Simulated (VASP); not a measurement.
# HfTaCN (R3m) in VASP: further runs

HfTaCN is run at these levels: PBEsol; tasks: single point.

All numbers are computed with VASP 6.6.1; they aren't measurements. Logs are shortened: lines on timing, memory, paths and dates and some standing lists are left out, and cuts for length are marked.

## Step 1: The cell of the first run

Symmetry: R3m, No. 160, trigonal system. Conventional cell: a = 3.194 Å, b = 3.194 Å, c = 15.716 Å, α = 90.00°, β = 90.00°, γ = 120.00°. Within 3.3 Å of Hf (site symmetry 3m) lie 3 C at 2.26 Å and 3 N at 2.30 Å and 6 Ta at 3.12 to 3.29 Å and 6 Hf at 3.19 Å. Ta (site symmetry 3m) has 3 C at 2.21 Å and 3 N at 2.28 Å within 2.9 Å. C (site symmetry 3m) has 3 Ta at 2.21 Å and 3 Hf at 2.26 Å within 2.9 Å. Within 3.0 Å of N (site symmetry 3m) lie 3 Ta at 2.28 Å and 3 Hf at 2.30 Å.

## Step 2: Single point, PBEsol

File INCAR:

```
ALGO = Normal
EDIFF = 1E-6
ENCUT = 600
GGA = PS
GGA_COMPAT = False
ISIF = 2
ISMEAR = -1
LASPH = True
LCHARG = True
LELF = True
LREAL = False
LVHAR = True
LWAVE = False
NBANDS = 23
NELM = 120
PREC = Accurate
SIGMA = 0.2
```

File KPOINTS:

```
k-points
0
Gamma
  8 8 8
```

File POSCAR:

```
HfTaCN
1.0
    1.5969570000      0.9220040000      5.2386640000
   -1.5969570000      0.9220040000      5.2386640000
    0.0000000000     -1.8440070000      5.2386640000
Hf Ta C N
1 1 1 1
Direct
    0.2529230000      0.2529230000      0.2529230000
    0.7463390000      0.7463390000      0.7463390000
    0.0024740000      0.0024740000      0.0024740000
    0.4982640000      0.4982640000      0.4982640000
```

Potentials or basis: VASP PAW PBE potentials, release 64 (Hf_pv, Ta_pv, C, N).

On the command line:

```bash
$ cat potpaw_PBE.64/Hf_pv/POTCAR potpaw_PBE.64/Ta_pv/POTCAR potpaw_PBE.64/C/POTCAR potpaw_PBE.64/N/POTCAR > POTCAR
$ mpirun -np 1 vasp_std > vasp.out
```

OUTCAR:

```text
EDIFF = 1E-6
   ENCUT = 600
   GGA = PS
   ISIF = 2
   ISMEAR = -1
   LASPH = True
   LREAL = False
   NELM = 120
   PREC = Accurate

 ion  position               nearest neighbor table
   1  0.253  0.253  0.253-   3 2.26   3 2.26   3 2.26   4 2.30   4 2.30   4 2.30   2 3.12   2 3.12
                             2 3.12   2 3.29   2 3.29   2 3.29
   2  0.746  0.746  0.746-   3 2.21   3 2.21   3 2.21   4 2.28   4 2.28   4 2.28   1 3.12   1 3.12
                             1 3.12   1 3.29   1 3.29   1 3.29
   3  0.002  0.002  0.002-   2 2.21   2 2.21   2 2.21   1 2.26   1 2.26   1 2.26
   4  0.498  0.498  0.498-   2 2.28   2 2.28   2 2.28   1 2.30   1 2.30   1 2.30

  LATTYP: Found a trigonal (rhomboedric) cell.
 ALAT       =     5.5537341979
 COS(alpha) =     0.8346339520

  Lattice vectors:

 A1 = (   1.5969570000,   0.9220040000,   5.2386640000)
 A2 = (  -1.5969570000,   0.9220040000,   5.2386640000)
 A3 = (   0.0000000000,  -1.8440070000,   5.2386640000)

Analysis of symmetry for initial positions (statically):
=====================================================================
 Subroutine PRICEL returns:
 Original cell was already a primitive cell.

 Routine SETGRP: Setting up the symmetry group for a
 trigonal (rhombohedral) supercell.

 Subroutine GETGRP returns: Found  6 space group operations
 (whereof  6 operations were pure point group operations)
 out of a pool of 12 trial point group operations.

The static configuration has the point symmetry C_3v.

Analysis of symmetry for dynamics (positions and initial velocities):
=====================================================================
 Subroutine PRICEL returns:
 Original cell was already a primitive cell.

 Routine SETGRP: Setting up the symmetry group for a
 trigonal (rhombohedral) supercell.

 Subroutine GETGRP returns: Found  6 space group operations
 (whereof  6 operations were pure point group operations)
 out of a pool of 12 trial point group operations.

The dynamic configuration has the point symmetry C_3v.

 Subroutine INISYM returns: Found  6 space group operations
 (whereof  6 operations are pure point group operations),
 and found     1 'primitive' translations

----------------------------------------------------------------------------------------

                                     Primitive cell

  volume of cell :      46.2805

  direct lattice vectors                    reciprocal lattice vectors
     1.596957000  0.922004000  5.238664000     0.313095468  0.180765731  0.063629443
    -1.596957000  0.922004000  5.238664000    -0.313095468  0.180765731  0.063629443
     0.000000000 -1.844007000  5.238664000     0.000000000 -0.361531462  0.063629478

  length of vectors
     5.553734198  5.553734198  5.553734088     0.367088174  0.367088174  0.367088148

  position of ions in fractional coordinates (direct lattice)
     0.252923000  0.252923000  0.252923000
     0.746339000  0.746339000  0.746339000
     0.002474000  0.002474000  0.002474000
     0.498264000  0.498264000  0.498264000

  ion indices of the primitive-cell ions
   primitive index   ion index
                 1           1
                 2           2
                 3           3
                 4           4

----------------------------------------------------------------------------------------

 KPOINTS: k-points

Automatic generation of k-mesh.
 Grid dimensions read from file:
 generate k-points for:    8    8    8

 Generating k-lattice:

  Cartesian coordinates                     Fractional coordinates (reciprocal lattice)
     0.039136934  0.022595716  0.007953680     0.125000000  0.000000000  0.000000000
    -0.039136934  0.022595716  0.007953680     0.000000000  0.125000000  0.000000000
     0.000000000 -0.045191433  0.007953685    -0.000000000 -0.000000000  0.125000000

  Length of vectors
     0.045886022  0.045886022  0.045886018

  Shift w.r.t. Gamma in fractional coordinates (k-lattice)
     0.000000000  0.000000000  0.000000000

 Subroutine IBZKPT returns following result:
 ===========================================

 Found     65 irreducible k-points:

 Following reciprocal coordinates:
            Coordinates               Weight
  0.000000  0.000000  0.000000      1.000000
  0.125000  0.000000  0.000000      6.000000
  0.250000  0.000000  0.000000      6.000000
  0.375000  0.000000 -0.000000      6.000000
  0.500000  0.000000  0.000000      3.000000
  0.125000  0.125000  0.000000      6.000000
[... 16 lines left out ...]
  0.250000  0.125000  0.125000      6.000000
  0.375000  0.125000  0.125000      6.000000
 [... further k-points ...]
   k-points           NKPTS =     65   k-points in BZ     NKDIM =     65   number of bands    NBANDS=     23
   number of dos      NEDOS =    301   number of ions     NIONS =      4
   total plane-waves  NPLWV = 110592
   dimension x,y,z NGX =    48 NGY =   48 NGZ =   48
   dimension x,y,z NGXF=    96 NGYF=   96 NGZF=   96
   ions per type =               1   1   1   1
   NGX,Y,Z   is equivalent  to a cutoff of  14.37, 14.37, 14.37 a.u.
   NGXF,Y,Z  is equivalent  to a cutoff of  28.74, 28.74, 28.74 a.u.
 SYSTEM =  unknown system
   PREC   = accura    normal or accurate (medium, high low for compatibility)
   ISTART =      0    job   : 0-new  1-cont  2-samecut
   ICHARG =      2    charge: 1-file 2-atom 10-const
   ISPIN  =      1    spin polarized calculation?
   LNONCOLLINEAR =      F non collinear calculations
   LSORBIT =      F    spin-orbit coupling
   LASPH  =      T    aspherical Exc in radial PAW
   ENCUT  =  600.0 eV  44.10 Ry    6.64 a.u.  11.09 11.09 11.09*2*pi/ulx,y,z
   NELM   =    120;   NELMIN=  2; NELMDL= -5     # of ELM steps
   EDIFF  = 0.1E-05   stopping-criterion for ELM
   LREAL  =      F    real-space projection
   EDIFFG = 0.1E-04   stopping-criterion for IOM
   NSW    =      0    number of steps for IOM
   IBRION =     -1    ionic relax: 0-MD 1-quasi-New 2-CG
   NFREE  =      0    steps in history (QN), initial steepest desc. (CG)
   ISIF   =      2    stress and relaxation
   ISYM   =      2    0-nonsym 1-usesym 2-fastsym
   POTIM  = 0.5000    time-step for ionic-motion
   TEBEG  =    0.0;   TEEND  =   0.0 temperature during run
   PSTRESS=    0.0 pullay stress
   NELECT =      30.0000    total number of electrons
   NUPDOWN=      -1.0000    fix difference up-down
   EMIN   =  10.00;   EMAX   =-10.00  energy-range for DOS
   EFERMI =   0.00;   METHOD = LEGACY
   ISMEAR =    -1;   SIGMA  =   0.20  broadening in eV -4-tet -1-fermi 0-gaus
   EFERMI_NEDOS =   21; number of points for ismear=-14 and -15
   IALGO  =     38    algorithm
   IMIX   =      4    mixing-type and parameters
     AMIX     =   0.40;   BMIX     =  1.00
     AMIX_MAG =   1.60;   BMIX_MAG =  1.00
  volume/ion in A,a.u.               =      11.57        78.08
  Fermi-wavevector in a.u.,A,eV,Ry     =   1.416824  2.677410 27.312218  2.007391
  Thomas-Fermi vector in A             =   2.538119
   LORBIT       =      0    0 simple, 1 ext, 2 COOP (PROOUT), +10 PAW based schemes
   GGA     = PS    functional components
   LHFCALC =     F    Hartree Fock is set to
   AEXX    =    0.0000 exact exchange contribution
   IVDW    =     0    specifies the selected vdW correction
   LEPSILON=     F    determine dielectric tensor
   LRPA    =     F    only Hartree local field effects (RPA)
 non-spin polarized calculation
  energy-cutoff  :      600.00
  volume of cell :       46.28
 maximum number of plane-waves:      1568
 NGX is ok and might be reduce to    48
   NGX = 23   NGY = 23   NGZ = 23

 number of electron      30.0000000 magnetization

 Free energy of the ion-electron system (eV)
  ---------------------------------------------------
  ext. energy  EPLUGINS =         0.00000000
  ---------------------------------------------------
  free energy    TOTEN  =       -46.30742621 eV

  energy without entropy =      -46.14910419  energy(sigma->0) =      -46.22826520

 E-fermi :   7.7667     XC(G=0): -12.9691

 val. band max:        7.7560152474   @ k =   0.1250   0.1250   0.0000
 cond. band min:       7.7701738574   @ k =   0.2500   0.2500   0.2500
 fundamental gap:      0.0141586101
 Fermi energy:         7.7666668072

 k-point     1 :       0.0000    0.0000    0.0000
  band No.  band energies     occupation
      1     -27.6967      2.00000
      2     -27.4279      2.00000
      3     -27.4279      2.00000
      4     -23.3067      2.00000
      5     -22.8680      2.00000
      6     -22.8680      2.00000
[... 15 lines left out ...]
     22      11.3387      0.00000
     23      11.8068      0.00000

 k-point     2 :       0.1250    0.0000    0.0000
  band No.  band energies     occupation
      1     -27.6803      2.00000
      2     -27.5003      2.00000
      3     -27.4441      2.00000
      4     -23.2924      2.00000
      5     -22.9759      2.00000
      6     -22.8912      2.00000
[... 15 lines left out ...]
     22      11.4942      0.00000
     23      12.9059      0.00000

 k-point     3 :       0.2500    0.0000    0.0000
  band No.  band energies     occupation
      1     -27.6720      2.00000
      2     -27.6395      2.00000
      3     -27.4831      2.00000
      4     -23.2594      2.00000
      5     -23.2246      2.00000
      6     -22.9467      2.00000
[... 15 lines left out ...]
     22      12.1087      0.00000
     23      14.4353      0.00000
[... 495 lines left out ...]
 k-point    23 :       0.2500    0.1250    0.1250
  band No.  band energies     occupation
      1     -27.6760      2.00000
      2     -27.5005      2.00000
      3     -27.4440      2.00000
      4     -23.3024      2.00000
      5     -22.9753      2.00000
      6     -22.8915      2.00000
[... 15 lines left out ...]
     22      11.5600      0.00000
     23      13.6759      0.00000

 k-point    24 :       0.3750    0.1250    0.1250
  band No.  band energies     occupation
      1     -27.6733      2.00000
      2     -27.6356      2.00000
      3     -27.4830      2.00000
      4     -23.2653      2.00000
      5     -23.2246      2.00000
      6     -22.9469      2.00000
[... 15 lines left out ...]
     22      11.7064      0.00000
     23      13.7618      0.00000

 [... further k-points ...]

------------------------ aborting loop because EDIFF is reached ----------------------------------------

  FORCE on cell =-STRESS in cart. coord.  units (eV):
  Direction    XX          YY          ZZ          XY          YZ          ZX
  --------------------------------------------------------------------------------------
  -------------------------------------------------------------------------------------
  Total       -2.3798797     -2.3798803     -2.4467105      0.0000000     -0.0000002      0.0000000
  in kB      -82.3887510    -82.3887712    -84.7023582      0.0000000     -0.0000054      0.0000000
  external PRESSURE =     -83.1599601 kB  Pullay stress =       0.0000000 kB

 VOLUME and BASIS-vectors are now :
 -----------------------------------------------------------------------------
  energy-cutoff  :      600.00
  volume of cell :       46.28
      direct lattice vectors                 reciprocal lattice vectors
     1.596957000  0.922004000  5.238664000     0.313095468  0.180765731  0.063629443
    -1.596957000  0.922004000  5.238664000    -0.313095468  0.180765731  0.063629443
     0.000000000 -1.844007000  5.238664000     0.000000000 -0.361531462  0.063629478

 POSITION                                       TOTAL-FORCE (eV/Angst)
 -----------------------------------------------------------------------------------
      0.00000      0.00000      3.97494         0.000000     -0.000000     -0.132997
      0.00000      0.00000     11.72946         0.000000      0.000000      0.138501
      0.00000      0.00000      0.03888         0.000000     -0.000000     -0.026882
      0.00000      0.00000      7.83071         0.000000      0.000000      0.021377
 -----------------------------------------------------------------------------------
    total drift:                                0.000000     -0.000000      0.000202

  FREE ENERGIE OF THE ION-ELECTRON SYSTEM (eV)
  ---------------------------------------------------
  free  energy   TOTEN  =       -46.3074262077 eV

  energy  without entropy=      -46.1491041923  energy(sigma->0) =      -46.22826520
```

Run time: 3.3 min. Hardware: 1 thread of Intel Xeon 8481C, shared host; peak memory 0.39 GiB.

Results:

| Item | Value |
| --- | --- |
| Free energy | -46.3074 eV |
| Pressure | -8.3 GPa |
| Largest force | 0.139 eV/Å |
| Band gap on the k mesh | zero (bands 15 and 16 overlap by 1.70 eV) |

Forces on the atoms (eV/Å):
```
Hf   0.000  0.000 -0.133
Ta   0.000  0.000  0.139
C    0.000  0.000 -0.027
N    0.000  0.000  0.021
```

Stress tensor (GPa, compression positive):
```
-8.24  0.00  0.00
 0.00 -8.24  0.00
 0.00  0.00 -8.47
```

Levels at points of the mesh, in eV from the Fermi level:
| k point | band 11 | band 12 | band 13 | band 14 | band 15 | band 16 | band 17 | band 18 | band 19 | band 20 |
| --- | --- | --- | --- | --- | --- | --- | --- | --- | --- | --- |
| (0.00, 0.00, 0.00) | -5.54 | -1.76 | -1.61 | -1.61 | -0.70 | -0.70 | -0.62 | 1.47 | 1.47 | 3.33 |
| (0.50, 0.00, 0.00) | -5.39 | -4.83 | -4.43 | -3.67 | -1.12 | 0.38 | 2.97 | 3.22 | 4.92 | 5.06 |
| (0.50, 0.50, 0.00) | -5.56 | -4.43 | -3.88 | -2.51 | -2.41 | 2.76 | 3.05 | 3.53 | 3.66 | 4.30 |
| (0.50, 0.50, 0.50) | -4.75 | -4.75 | -3.66 | -3.66 | 0.27 | 0.27 | 0.45 | 1.05 | 1.90 | 1.90 |

Caveat: the cell stands under tension; the PAW data sets were made with another functional, which shifts forces and pressure a little; spin-orbit coupling is left out, which moves the levels of the heavy elements.

## Step 3: Single point, PBEsol

File INCAR:

```
SYSTEM = HfTaCN
PREC = Accurate
ENCUT = 600
EDIFF = 1E-6
ISMEAR = -1
SIGMA = 0.2
LREAL = .False.
LASPH = .True.
NELM = 120
ALGO = Normal
ISIF = 2
LWAVE = .False.
LCHARG = .False.
GGA = PS
NBANDS = 23
GGA_COMPAT = .False.
```

File KPOINTS:

```
Automatic mesh
0
Gamma
  4 4 4
  0 0 0
```

POSCAR is that of step 2.

Potentials or basis: VASP PAW PBE potentials, release 64 (Hf_pv, Ta_pv, C, N).

On the command line:

```bash
$ cat potpaw_PBE.64/Hf_pv/POTCAR potpaw_PBE.64/Ta_pv/POTCAR potpaw_PBE.64/C/POTCAR potpaw_PBE.64/N/POTCAR > POTCAR
$ mpirun -np 1 vasp_std > vasp.out
```

Run time: 49 s. Hardware: 1 thread of Intel Xeon 8481C, shared host; peak memory 0.33 GiB.

It converged, with:

| Property | Result |
| --- | --- |
| Free energy | -46.2848 eV |
| Pressure | -8.1 GPa |
| Largest force | 0.298 eV/Å |
| Band gap on the k mesh | zero (bands 15 and 16 overlap by 1.67 eV) |

Forces on the atoms (eV/Å):
```
Hf   0.000  0.000 -0.185
Ta   0.000  0.000  0.298
C    0.000  0.000 -0.007
N    0.000  0.000 -0.107
```

Stress tensor (GPa, compression positive):
```
-7.31  0.00  0.00
 0.00 -7.31  0.00
 0.00  0.00 -9.76
```

Levels at points of the mesh, in eV from the Fermi level:
```tsv
k point	band 11	band 12	band 13	band 14	band 15	band 16	band 17	band 18	band 19	band 20
(0.00, 0.00, 0.00)	-5.60	-1.83	-1.67	-1.67	-0.77	-0.77	-0.69	1.40	1.40	3.27
(0.50, 0.00, 0.00)	-5.45	-4.88	-4.51	-3.75	-1.19	0.31	2.90	3.15	4.85	4.98
(0.50, 0.50, 0.00)	-5.62	-4.51	-3.95	-2.58	-2.48	2.69	2.99	3.46	3.59	4.23
(0.50, 0.50, 0.50)	-4.81	-4.81	-3.73	-3.73	0.20	0.20	0.39	0.99	1.83	1.83
```

Caveat: the k points lie up to 0.58 Å⁻¹ apart, too coarse for converged energies and pressures of a metal; the PAW data sets were made with another functional, which shifts forces and pressure a little; spin-orbit coupling is left out, which moves the levels of the heavy elements.

The gap in the log of VASP goes by the Fermi energy; the results here count the filled bands.